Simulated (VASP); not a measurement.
# CaPd (Pm-3m) in VASP: a series of runs

One crystal, CaPd, is run at these levels: PBE, r2SCAN; tasks: single point, relaxation of cell and atoms.

Program: VASP 6.6.1. These are calculated values, not measurements. Logs are shortened: lines on timing, memory, paths and dates and some standing lists are left out, and cuts for length are marked.

## (1) The structure

Symmetry: Pm-3m, No. 221, cubic system. Conventional cell: a = 3.546 Å, b = 3.546 Å, c = 3.546 Å, α = 90.00°, β = 90.00°, γ = 90.00°. Ca (site symmetry m-3m) is surrounded by 8 Pd at 3.07 Å. Pd (site symmetry m-3m) has 8 Ca at 3.07 Å as nearest neighbours.

The cell comes from a database or a generator and needn't be the stable form of this composition.

## (2) Single point, PBE

INCAR

```
SYSTEM = CaPd
PREC     = Accurate       ! precision mode
ENCUT    = 520            ! plane-wave cutoff, eV
EDIFF    = 1E-7           ! SCF threshold, eV
ISMEAR   = -1             ! smearing method
SIGMA    = 0.1            ! smearing width, eV
LREAL    = .FALSE.        ! projectors in reciprocal space
LASPH    = .TRUE.         ! aspherical terms in the spheres
NELM     = 100            ! most SCF steps
ALGO     = Fast           ! electronic algorithm
ISIF     = 2              ! what is computed and relaxed
LWAVE    = .FALSE.        ! write WAVECAR
LCHARG   = .FALSE.        ! write CHGCAR
GGA      = PE             ! functional
NBANDS   = 17             ! bands
```

KPOINTS

```
regular mesh
0
G
  6 6 6
  0 0 0
```

POSCAR

```
CaPd
1.0
    3.5459664643      0.0000000000      0.0000000000
    0.0000000000      3.5459664643      0.0000000000
    0.0000000000      0.0000000000      3.5459664643
Ca Pd
1 1
Direct
    0.0000000000      0.0000000000      0.0000000000
    0.5000000000      0.5000000000      0.5000000000
```

Potentials or basis: VASP PAW PBE potentials, release 64 (Ca_sv, Pd).

Launch:

```bash
$ cat potpaw_PBE.64/Ca_sv/POTCAR potpaw_PBE.64/Pd/POTCAR > POTCAR
$ mpirun -np 1 vasp_std > vasp.out
```

OUTCAR:

```text
SYSTEM = CaPd
   PREC = Accurate
   ENCUT = 520
   EDIFF = 1E-7
   ISMEAR = -1
   LREAL = .FALSE.
   LASPH = .TRUE.
   NELM = 100
   ISIF = 2
   GGA = PE

 ion  position               nearest neighbor table
   1  0.000  0.000  0.000-   2 3.07   2 3.07   2 3.07   2 3.07   2 3.07   2 3.07   2 3.07   2 3.07

   2  0.500  0.500  0.500-   1 3.07   1 3.07   1 3.07   1 3.07   1 3.07   1 3.07   1 3.07   1 3.07

  LATTYP: Found a simple cubic cell.
 ALAT       =     3.5459664643

  Lattice vectors:

 A1 = (   3.5459664643,   0.0000000000,   0.0000000000)
 A2 = (   0.0000000000,   3.5459664643,   0.0000000000)
 A3 = (   0.0000000000,   0.0000000000,   3.5459664643)

Analysis of symmetry for initial positions (statically):
=====================================================================
 Subroutine PRICEL returns:
 Original cell was already a primitive cell.

 Routine SETGRP: Setting up the symmetry group for a
 simple cubic supercell.

 Subroutine GETGRP returns: Found 48 space group operations
 (whereof 48 operations were pure point group operations)
 out of a pool of 48 trial point group operations.

The static configuration has the point symmetry O_h .

Analysis of symmetry for dynamics (positions and initial velocities):
=====================================================================
 Subroutine PRICEL returns:
 Original cell was already a primitive cell.

 Routine SETGRP: Setting up the symmetry group for a
 simple cubic supercell.

 Subroutine GETGRP returns: Found 48 space group operations
 (whereof 48 operations were pure point group operations)
 out of a pool of 48 trial point group operations.

The dynamic configuration has the point symmetry O_h .

 Subroutine INISYM returns: Found 48 space group operations
 (whereof 48 operations are pure point group operations),
 and found     1 'primitive' translations

----------------------------------------------------------------------------------------

                                     Primitive cell

  volume of cell :      44.5866

  direct lattice vectors                    reciprocal lattice vectors
     3.545966464  0.000000000  0.000000000     0.282010563  0.000000000  0.000000000
     0.000000000  3.545966464  0.000000000     0.000000000  0.282010563  0.000000000
     0.000000000  0.000000000  3.545966464     0.000000000  0.000000000  0.282010563

  length of vectors
     3.545966464  3.545966464  3.545966464     0.282010563  0.282010563  0.282010563

  position of ions in fractional coordinates (direct lattice)
     0.000000000  0.000000000  0.000000000
     0.500000000  0.500000000  0.500000000

  ion indices of the primitive-cell ions
   primitive index   ion index
                 1           1
                 2           2

----------------------------------------------------------------------------------------

 KPOINTS: regular mesh

Automatic generation of k-mesh.
 Grid dimensions read from file:
 generate k-points for:    6    6    6

 Generating k-lattice:

  Cartesian coordinates                     Fractional coordinates (reciprocal lattice)
     0.047001761  0.000000000  0.000000000     0.166666667  0.000000000  0.000000000
     0.000000000  0.047001761  0.000000000     0.000000000  0.166666667  0.000000000
     0.000000000  0.000000000  0.047001761     0.000000000  0.000000000  0.166666667

  Length of vectors
     0.047001761  0.047001761  0.047001761

  Shift w.r.t. Gamma in fractional coordinates (k-lattice)
     0.000000000  0.000000000  0.000000000

 Subroutine IBZKPT returns following result:
 ===========================================

 Found     20 irreducible k-points:

 Following reciprocal coordinates:
            Coordinates               Weight
  0.000000  0.000000  0.000000      1.000000
  0.166667  0.000000  0.000000      6.000000
  0.333333  0.000000  0.000000      6.000000
  0.500000  0.000000  0.000000      3.000000
  0.166667  0.166667  0.000000     12.000000
  0.333333  0.166667  0.000000     24.000000
[... 12 lines left out ...]
  0.500000  0.500000  0.333333      6.000000
  0.500000  0.500000  0.500000      1.000000
   k-points           NKPTS =     20   k-points in BZ     NKDIM =     20   number of bands    NBANDS=     17
   number of dos      NEDOS =    301   number of ions     NIONS =      2
   total plane-waves  NPLWV =  21952
   dimension x,y,z NGX =    28 NGY =   28 NGZ =   28
   dimension x,y,z NGXF=    56 NGYF=   56 NGZF=   56
   ions per type =               1   1
   NGX,Y,Z   is equivalent  to a cutoff of  13.13, 13.13, 13.13 a.u.
   NGXF,Y,Z  is equivalent  to a cutoff of  26.25, 26.25, 26.25 a.u.
 SYSTEM =  CaPd
   PREC   = accura    normal or accurate (medium, high low for compatibility)
   ISTART =      0    job   : 0-new  1-cont  2-samecut
   ICHARG =      2    charge: 1-file 2-atom 10-const
   ISPIN  =      1    spin polarized calculation?
   LNONCOLLINEAR =      F non collinear calculations
   LSORBIT =      F    spin-orbit coupling
   LASPH  =      T    aspherical Exc in radial PAW
   ENCUT  =  520.0 eV  38.22 Ry    6.18 a.u.   6.59  6.59  6.59*2*pi/ulx,y,z
   NELM   =    100;   NELMIN=  2; NELMDL= -5     # of ELM steps
   EDIFF  = 0.1E-06   stopping-criterion for ELM
   LREAL  =      F    real-space projection
   EDIFFG = 0.1E-05   stopping-criterion for IOM
   NSW    =      0    number of steps for IOM
   IBRION =     -1    ionic relax: 0-MD 1-quasi-New 2-CG
   NFREE  =      0    steps in history (QN), initial steepest desc. (CG)
   ISIF   =      2    stress and relaxation
   ISYM   =      2    0-nonsym 1-usesym 2-fastsym
   POTIM  = 0.5000    time-step for ionic-motion
   TEBEG  =    0.0;   TEEND  =   0.0 temperature during run
   PSTRESS=    0.0 pullay stress
   NELECT =      20.0000    total number of electrons
   NUPDOWN=      -1.0000    fix difference up-down
   EMIN   =  10.00;   EMAX   =-10.00  energy-range for DOS
   EFERMI =   0.00;   METHOD = LEGACY
   ISMEAR =    -1;   SIGMA  =   0.10  broadening in eV -4-tet -1-fermi 0-gaus
   EFERMI_NEDOS =   21; number of points for ismear=-14 and -15
   IALGO  =     68    algorithm
   IMIX   =      4    mixing-type and parameters
     AMIX     =   0.40;   BMIX     =  1.00
     AMIX_MAG =   1.60;   BMIX_MAG =  1.00
  volume/ion in A,a.u.               =      22.29       150.44
  Fermi-wavevector in a.u.,A,eV,Ry     =   1.253190  2.368185 21.367743  1.570485
  Thomas-Fermi vector in A             =   2.387054
   LORBIT       =      0    0 simple, 1 ext, 2 COOP (PROOUT), +10 PAW based schemes
   GGA     = PE    functional components
   LHFCALC =     F    Hartree Fock is set to
   AEXX    =    0.0000 exact exchange contribution
   IVDW    =     0    specifies the selected vdW correction
   LEPSILON=     F    determine dielectric tensor
   LRPA    =     F    only Hartree local field effects (RPA)
 non-spin polarized calculation
 RMM-DIIS sequential band-by-band and
  energy-cutoff  :      520.00
  volume of cell :       44.59
 maximum number of plane-waves:      1222
 NGX is ok and might be reduce to    28
   NGX = 13   NGY = 13   NGZ = 13

 number of electron      19.9999993 magnetization

 Free energy of the ion-electron system (eV)
  ---------------------------------------------------
  ext. energy  EPLUGINS =         0.00000000
  ---------------------------------------------------
  free energy    TOTEN  =        -8.45733841 eV

  energy without entropy =       -8.42624706  energy(sigma->0) =       -8.44179274

 E-fermi :   5.0277     XC(G=0): -10.3298

 val. band max:        4.9408663893   @ k =   0.5000   0.3333   0.3333
 cond. band min:       5.3476284772   @ k =   0.5000   0.5000   0.0000
 fundamental gap:      0.4067620879
 Fermi energy:         5.0277342576

 k-point     1 :       0.0000    0.0000    0.0000
  band No.  band energies     occupation
      1     -35.4764      2.00000
      2     -16.4167      2.00000
      3     -16.4167      2.00000
      4     -16.4167      2.00000
      5       0.0407      2.00000
      6       1.9656      2.00000
[... 9 lines left out ...]
     16      12.4306      0.00000
     17      12.4306      0.00000

 k-point     2 :       0.1667    0.0000    0.0000
  band No.  band energies     occupation
      1     -35.4718      2.00000
      2     -16.4744      2.00000
      3     -16.4128      2.00000
      4     -16.4128      2.00000
      5       0.4448      2.00000
      6       2.0599      2.00000
[... 9 lines left out ...]
     16      11.4024      0.00000
     17      13.7771      0.00000

 k-point     3 :       0.3333    0.0000    0.0000
  band No.  band energies     occupation
      1     -35.4626      2.00000
      2     -16.5875      2.00000
      3     -16.4052      2.00000
      4     -16.4052      2.00000
      5       1.4514      2.00000
      6       2.2650      2.00000
[... 9 lines left out ...]
     16      11.0872      0.00000
     17      16.0493      0.00000

 k-point     4 :       0.5000    0.0000    0.0000
  band No.  band energies     occupation
      1     -35.4581      2.00000
      2     -16.6431      2.00000
      3     -16.4013      2.00000
      4     -16.4013      2.00000
      5       2.0213      2.00000
      6       2.3776      2.00000
[... 9 lines left out ...]
     16      11.4536      0.00000
     17      17.6027      0.00000
[... 263 lines left out ...]
      1     -35.4330      2.00000
      2     -16.5952      2.00000
      3     -16.5390      2.00000
      4     -16.5386      2.00000
      5       2.3204      2.00000
      6       2.5386      2.00000
[... 9 lines left out ...]
     16      11.7981      0.00000
     17      11.9471      0.00000

 k-point    19 :       0.5000    0.5000    0.3333
  band No.  band energies     occupation
      1     -35.4288      2.00000
      2     -16.5892      2.00000
      3     -16.5892      2.00000
      4     -16.5338      2.00000
      5       2.3214      2.00000
      6       2.5208      2.00000
[... 9 lines left out ...]
     16      11.8857      0.00000
     17      11.8859      0.00000

 k-point    20 :       0.5000    0.5000    0.5000
  band No.  band energies     occupation
      1     -35.4245      2.00000
      2     -16.5844      2.00000
      3     -16.5844      2.00000
      4     -16.5844      2.00000
      5       2.4531      2.00000
      6       2.4531      2.00000
[... 9 lines left out ...]
     16      12.7460      0.00000
     17      12.7460      0.00000

------------------------ aborting loop because EDIFF is reached ----------------------------------------

  FORCE on cell =-STRESS in cart. coord.  units (eV):
  Direction    XX          YY          ZZ          XY          YZ          ZX
  --------------------------------------------------------------------------------------
  -------------------------------------------------------------------------------------
  Total        0.0223275      0.0223275      0.0223275      0.0000000      0.0000000      0.0000000
  in kB        0.8023179      0.8023179      0.8023179      0.0000000      0.0000000      0.0000000
  external PRESSURE =       0.8023179 kB  Pullay stress =       0.0000000 kB

 VOLUME and BASIS-vectors are now :
 -----------------------------------------------------------------------------
  energy-cutoff  :      520.00
  volume of cell :       44.59
      direct lattice vectors                 reciprocal lattice vectors
     3.545966464  0.000000000  0.000000000     0.282010563  0.000000000  0.000000000
     0.000000000  3.545966464  0.000000000     0.000000000  0.282010563  0.000000000
     0.000000000  0.000000000  3.545966464     0.000000000  0.000000000  0.282010563

 POSITION                                       TOTAL-FORCE (eV/Angst)
 -----------------------------------------------------------------------------------
      0.00000      0.00000      0.00000         0.000000      0.000000      0.000000
      1.77298      1.77298      1.77298         0.000000      0.000000      0.000000
 -----------------------------------------------------------------------------------
    total drift:                                0.000000      0.000000      0.000000

  FREE ENERGIE OF THE ION-ELECTRON SYSTEM (eV)
  ---------------------------------------------------
  free  energy   TOTEN  =        -8.4573384102 eV

  energy  without entropy=       -8.4262470630  energy(sigma->0) =       -8.44179274
```

It took 18 s on 1 thread of Intel Xeon Platinum 8559C (Emerald Rapids), shared host; peak memory 0.16 GiB.

Results:

```yaml
Free_energy: -8.4573 eV
Pressure: 0.1 GPa
Band_gap_on_the_k_mesh: none (metal or under the smearing width)
```

Levels at points of the mesh, in eV from the Fermi level:
| k point | band 7 | band 8 | band 9 | band 10 | band 11 | band 12 | band 13 | band 14 |
| --- | --- | --- | --- | --- | --- | --- | --- | --- |
| (0.00, 0.00, 0.00) | -3.06 | -1.80 | -1.80 | -1.80 | 3.06 | 3.06 | 5.72 | 5.72 |
| (0.50, 0.00, 0.00) | -2.03 | -2.03 | -1.66 | -1.46 | -0.25 | 2.38 | 3.56 | 3.56 |
| (0.50, 0.50, 0.00) | -2.29 | -2.29 | -1.25 | 0.32 | 1.52 | 1.52 | 3.39 | 5.22 |
| (0.50, 0.50, 0.50) | -2.57 | -1.22 | -1.22 | 0.62 | 0.62 | 0.62 | 4.58 | 6.34 |

## (3) Relaxation of cell and atoms, PBE

This run uses another cell than the first one, of 21.54 Å³/atom, 0.966 times its volume.

INCAR

```
PREC     = Accurate       # precision mode
ENCUT    = 600            # plane-wave cutoff, eV
EDIFF    = 1E-6           # SCF threshold, eV
ISMEAR   = -1             # smearing method
SIGMA    = 0.1            # smearing width, eV
LREAL    = False          # projectors in reciprocal space
LASPH    = True           # aspherical terms in the spheres
NELM     = 100            # most SCF steps
ALGO     = Normal         # electronic algorithm
ISIF     = 3              # what is computed and relaxed
LWAVE    = False          # write WAVECAR
LCHARG   = False          # write CHGCAR
GGA      = PE             # functional
IBRION   = 2              # ionic algorithm
NSW      = 60             # ionic steps
EDIFFG   = -0.02          # ionic threshold
```

KPOINTS

```
Automatic mesh
0
Gamma
  6 6 6
```

POSCAR

```
CaPd
1.0
    3.5056854800      0.0000000000      0.0000000000
    0.0000000000      3.5056854800      0.0000000000
    0.0000000000      0.0000000000      3.5056854800
Ca Pd
1 1
Direct
    0.0000000000      0.0000000000      0.0000000000
    0.5000000000      0.5000000000      0.5000000000
```

Potentials or basis: VASP PAW PBE potentials, release 64 (Ca_sv, Pd).

Launch:

```bash
$ cat potpaw_PBE.64/Ca_sv/POTCAR potpaw_PBE.64/Pd/POTCAR > POTCAR
$ mpirun -np 1 vasp_std > vasp.out
```

It took 22 s on 1 thread of Intel Xeon Platinum 8559C (Emerald Rapids), shared host; peak memory 0.17 GiB.

It converged, with:

- Free energy: -8.4568 eV
- Relaxed volume: 22.32 Å³/atom
- Relaxed cell: a = 3.548 Å, b = 3.548 Å, c = 3.548 Å, α = 90.00°, β = 90.00°, γ = 90.00°
- Space group after relaxing (to 0.05 Å): Pm-3m (No. 221)
- Energy gained by relaxing: 5.1 meV/atom
- Ionic steps: 3
- Pressure after relaxing: 0.0 GPa
- Band gap on the k mesh: none (metal or under the smearing width)

The path:
```tsv
step	energy change (eV)	largest force (eV/Å)	pressure (GPa)	volume (Å³)
1	0.0000	0.0000	2.14	43.08
2	-0.0099	0.0000	-0.31	44.90
3	-0.0101	0.0000	0.00	44.65
```

Final structure:
```cif
data_structure
_symmetry_space_group_name_H-M 'P 1'
_symmetry_Int_Tables_number 1
_cell_length_a 3.5476
_cell_length_b 3.5476
_cell_length_c 3.5476
_cell_angle_alpha 90.000
_cell_angle_beta 90.000
_cell_angle_gamma 90.000
_cell_volume 44.65
loop_
_atom_site_label
_atom_site_type_symbol
_atom_site_fract_x
_atom_site_fract_y
_atom_site_fract_z
_atom_site_occupancy
Ca1 Ca 0.00000 0.00000 0.00000 1
Pd1 Pd 0.50000 0.50000 0.50000 1
```

Levels at points of the mesh, in eV from the Fermi level:
```tsv
k point	band 7	band 8	band 9	band 10	band 11	band 12	band 13	band 14
(0.00, 0.00, 0.00)	-3.06	-1.79	-1.79	-1.79	3.06	3.06	5.72	5.72
(0.50, 0.00, 0.00)	-2.03	-2.03	-1.66	-1.46	-0.25	2.38	3.56	3.56
(0.50, 0.50, 0.00)	-2.28	-2.28	-1.25	0.32	1.52	1.52	3.39	5.21
(0.50, 0.50, 0.50)	-2.57	-1.22	-1.22	0.62	0.62	0.62	4.57	6.33
```

## (4) Single point, r2SCAN

POSCAR

```
CaPd
1.0
    3.5459664643      0.0000000000      0.0000000000
    0.0000000000      3.5459664643      0.0000000000
    0.0000000000      0.0000000000      3.5459664643
Ca Pd
1 1
Direct
    0.0000000000      0.0000000000      0.0000000000
    0.5000000000      0.5000000000      0.5000000000
```

INCAR.step1

```
ALGO     = Normal         # electronic algorithm
EDIFF    = 1E-4           # SCF threshold, eV
ENCUT    = 520            # plane-wave cutoff, eV
GGA      = PE             # functional
ISMEAR   = -1             # smearing method
LASPH    = True           # aspherical terms in the spheres
LCHARG   = False          # write CHGCAR
LREAL    = False          # projectors in reciprocal space
LWAVE    = True           # write WAVECAR
NBANDS   = 17             # bands
NELM     = 100            # most SCF steps
PREC     = Accurate       # precision mode
SIGMA    = 0.1            # smearing width, eV
```

INCAR.step2

```
ALGO     = Normal         # electronic algorithm
EDIFF    = 1E-6           # SCF threshold, eV
ENCUT    = 520            # plane-wave cutoff, eV
ISIF     = 2              # what is computed and relaxed
ISMEAR   = -1             # smearing method
ISTART   = 1            
LASPH    = True           # aspherical terms in the spheres
LCHARG   = True           # write CHGCAR
LELF     = True           # ELF
LMIXTAU  = True         
LREAL    = False          # projectors in reciprocal space
LVHAR    = True         
LWAVE    = False          # write WAVECAR
METAGGA  = R2SCAN         # meta-GGA
NBANDS   = 17             # bands
NELM     = 100            # most SCF steps
PREC     = Accurate       # precision mode
SIGMA    = 0.1            # smearing width, eV
```

KPOINTS

```
k-points
0
Gamma
  9 9 9
```

Launch:

```bash
$ cat potpaw_PBE.64/Ca_sv/POTCAR potpaw_PBE.64/Pd/POTCAR > POTCAR
$ cp INCAR.step1 INCAR
$ mpirun -np 1 vasp_std > vasp.out
$ cp INCAR.step2 INCAR
$ mpirun -np 1 vasp_std > vasp.out
```

Run time: 97 s. Hardware: 1 thread of Intel Xeon Platinum 8559C (Emerald Rapids), shared host; peak memory 0.18 GiB.

It converged, with:

- Free energy: -31.2977 eV
- Pressure: -1.8 GPa
- Band gap on the k mesh: none (metal or under the smearing width)

Levels at points of the mesh, in eV from the Fermi level:
```tsv
k point	band 7	band 8	band 9	band 10	band 11	band 12	band 13	band 14
(0.00, 0.00, 0.00)	-3.41	-2.10	-2.10	-2.10	3.23	3.23	5.94	5.94
```

Caveat: the PAW data sets were made with another functional, which shifts forces and pressure a little.

## (5) Summary

```csv
task,level,cell,k mesh,cutoff (eV),gap on the mesh (eV),pressure (GPa)
single point,PBE,"Pm-3m, 22.29 Å³/atom",6 × 6 × 6,520,none,0.1
relaxation of cell and atoms,PBE,relaxed,6 × 6 × 6,600,none,0.0
single point,r2SCAN,"Pm-3m, 22.29 Å³/atom",9 × 9 × 9,520,none,-1.8
```

Alike in all rows: potentials or basis VASP PAW PBE potentials, release 64 (Ca_sv, Pd); no spin polarisation; smearing fermi-dirac 0.1 eV.

Caveats: the PAW data sets were made with another functional, which shifts forces and pressure a little (some runs).

Total energies depend on the potentials used, so only differences within one code and one set of settings carry meaning.
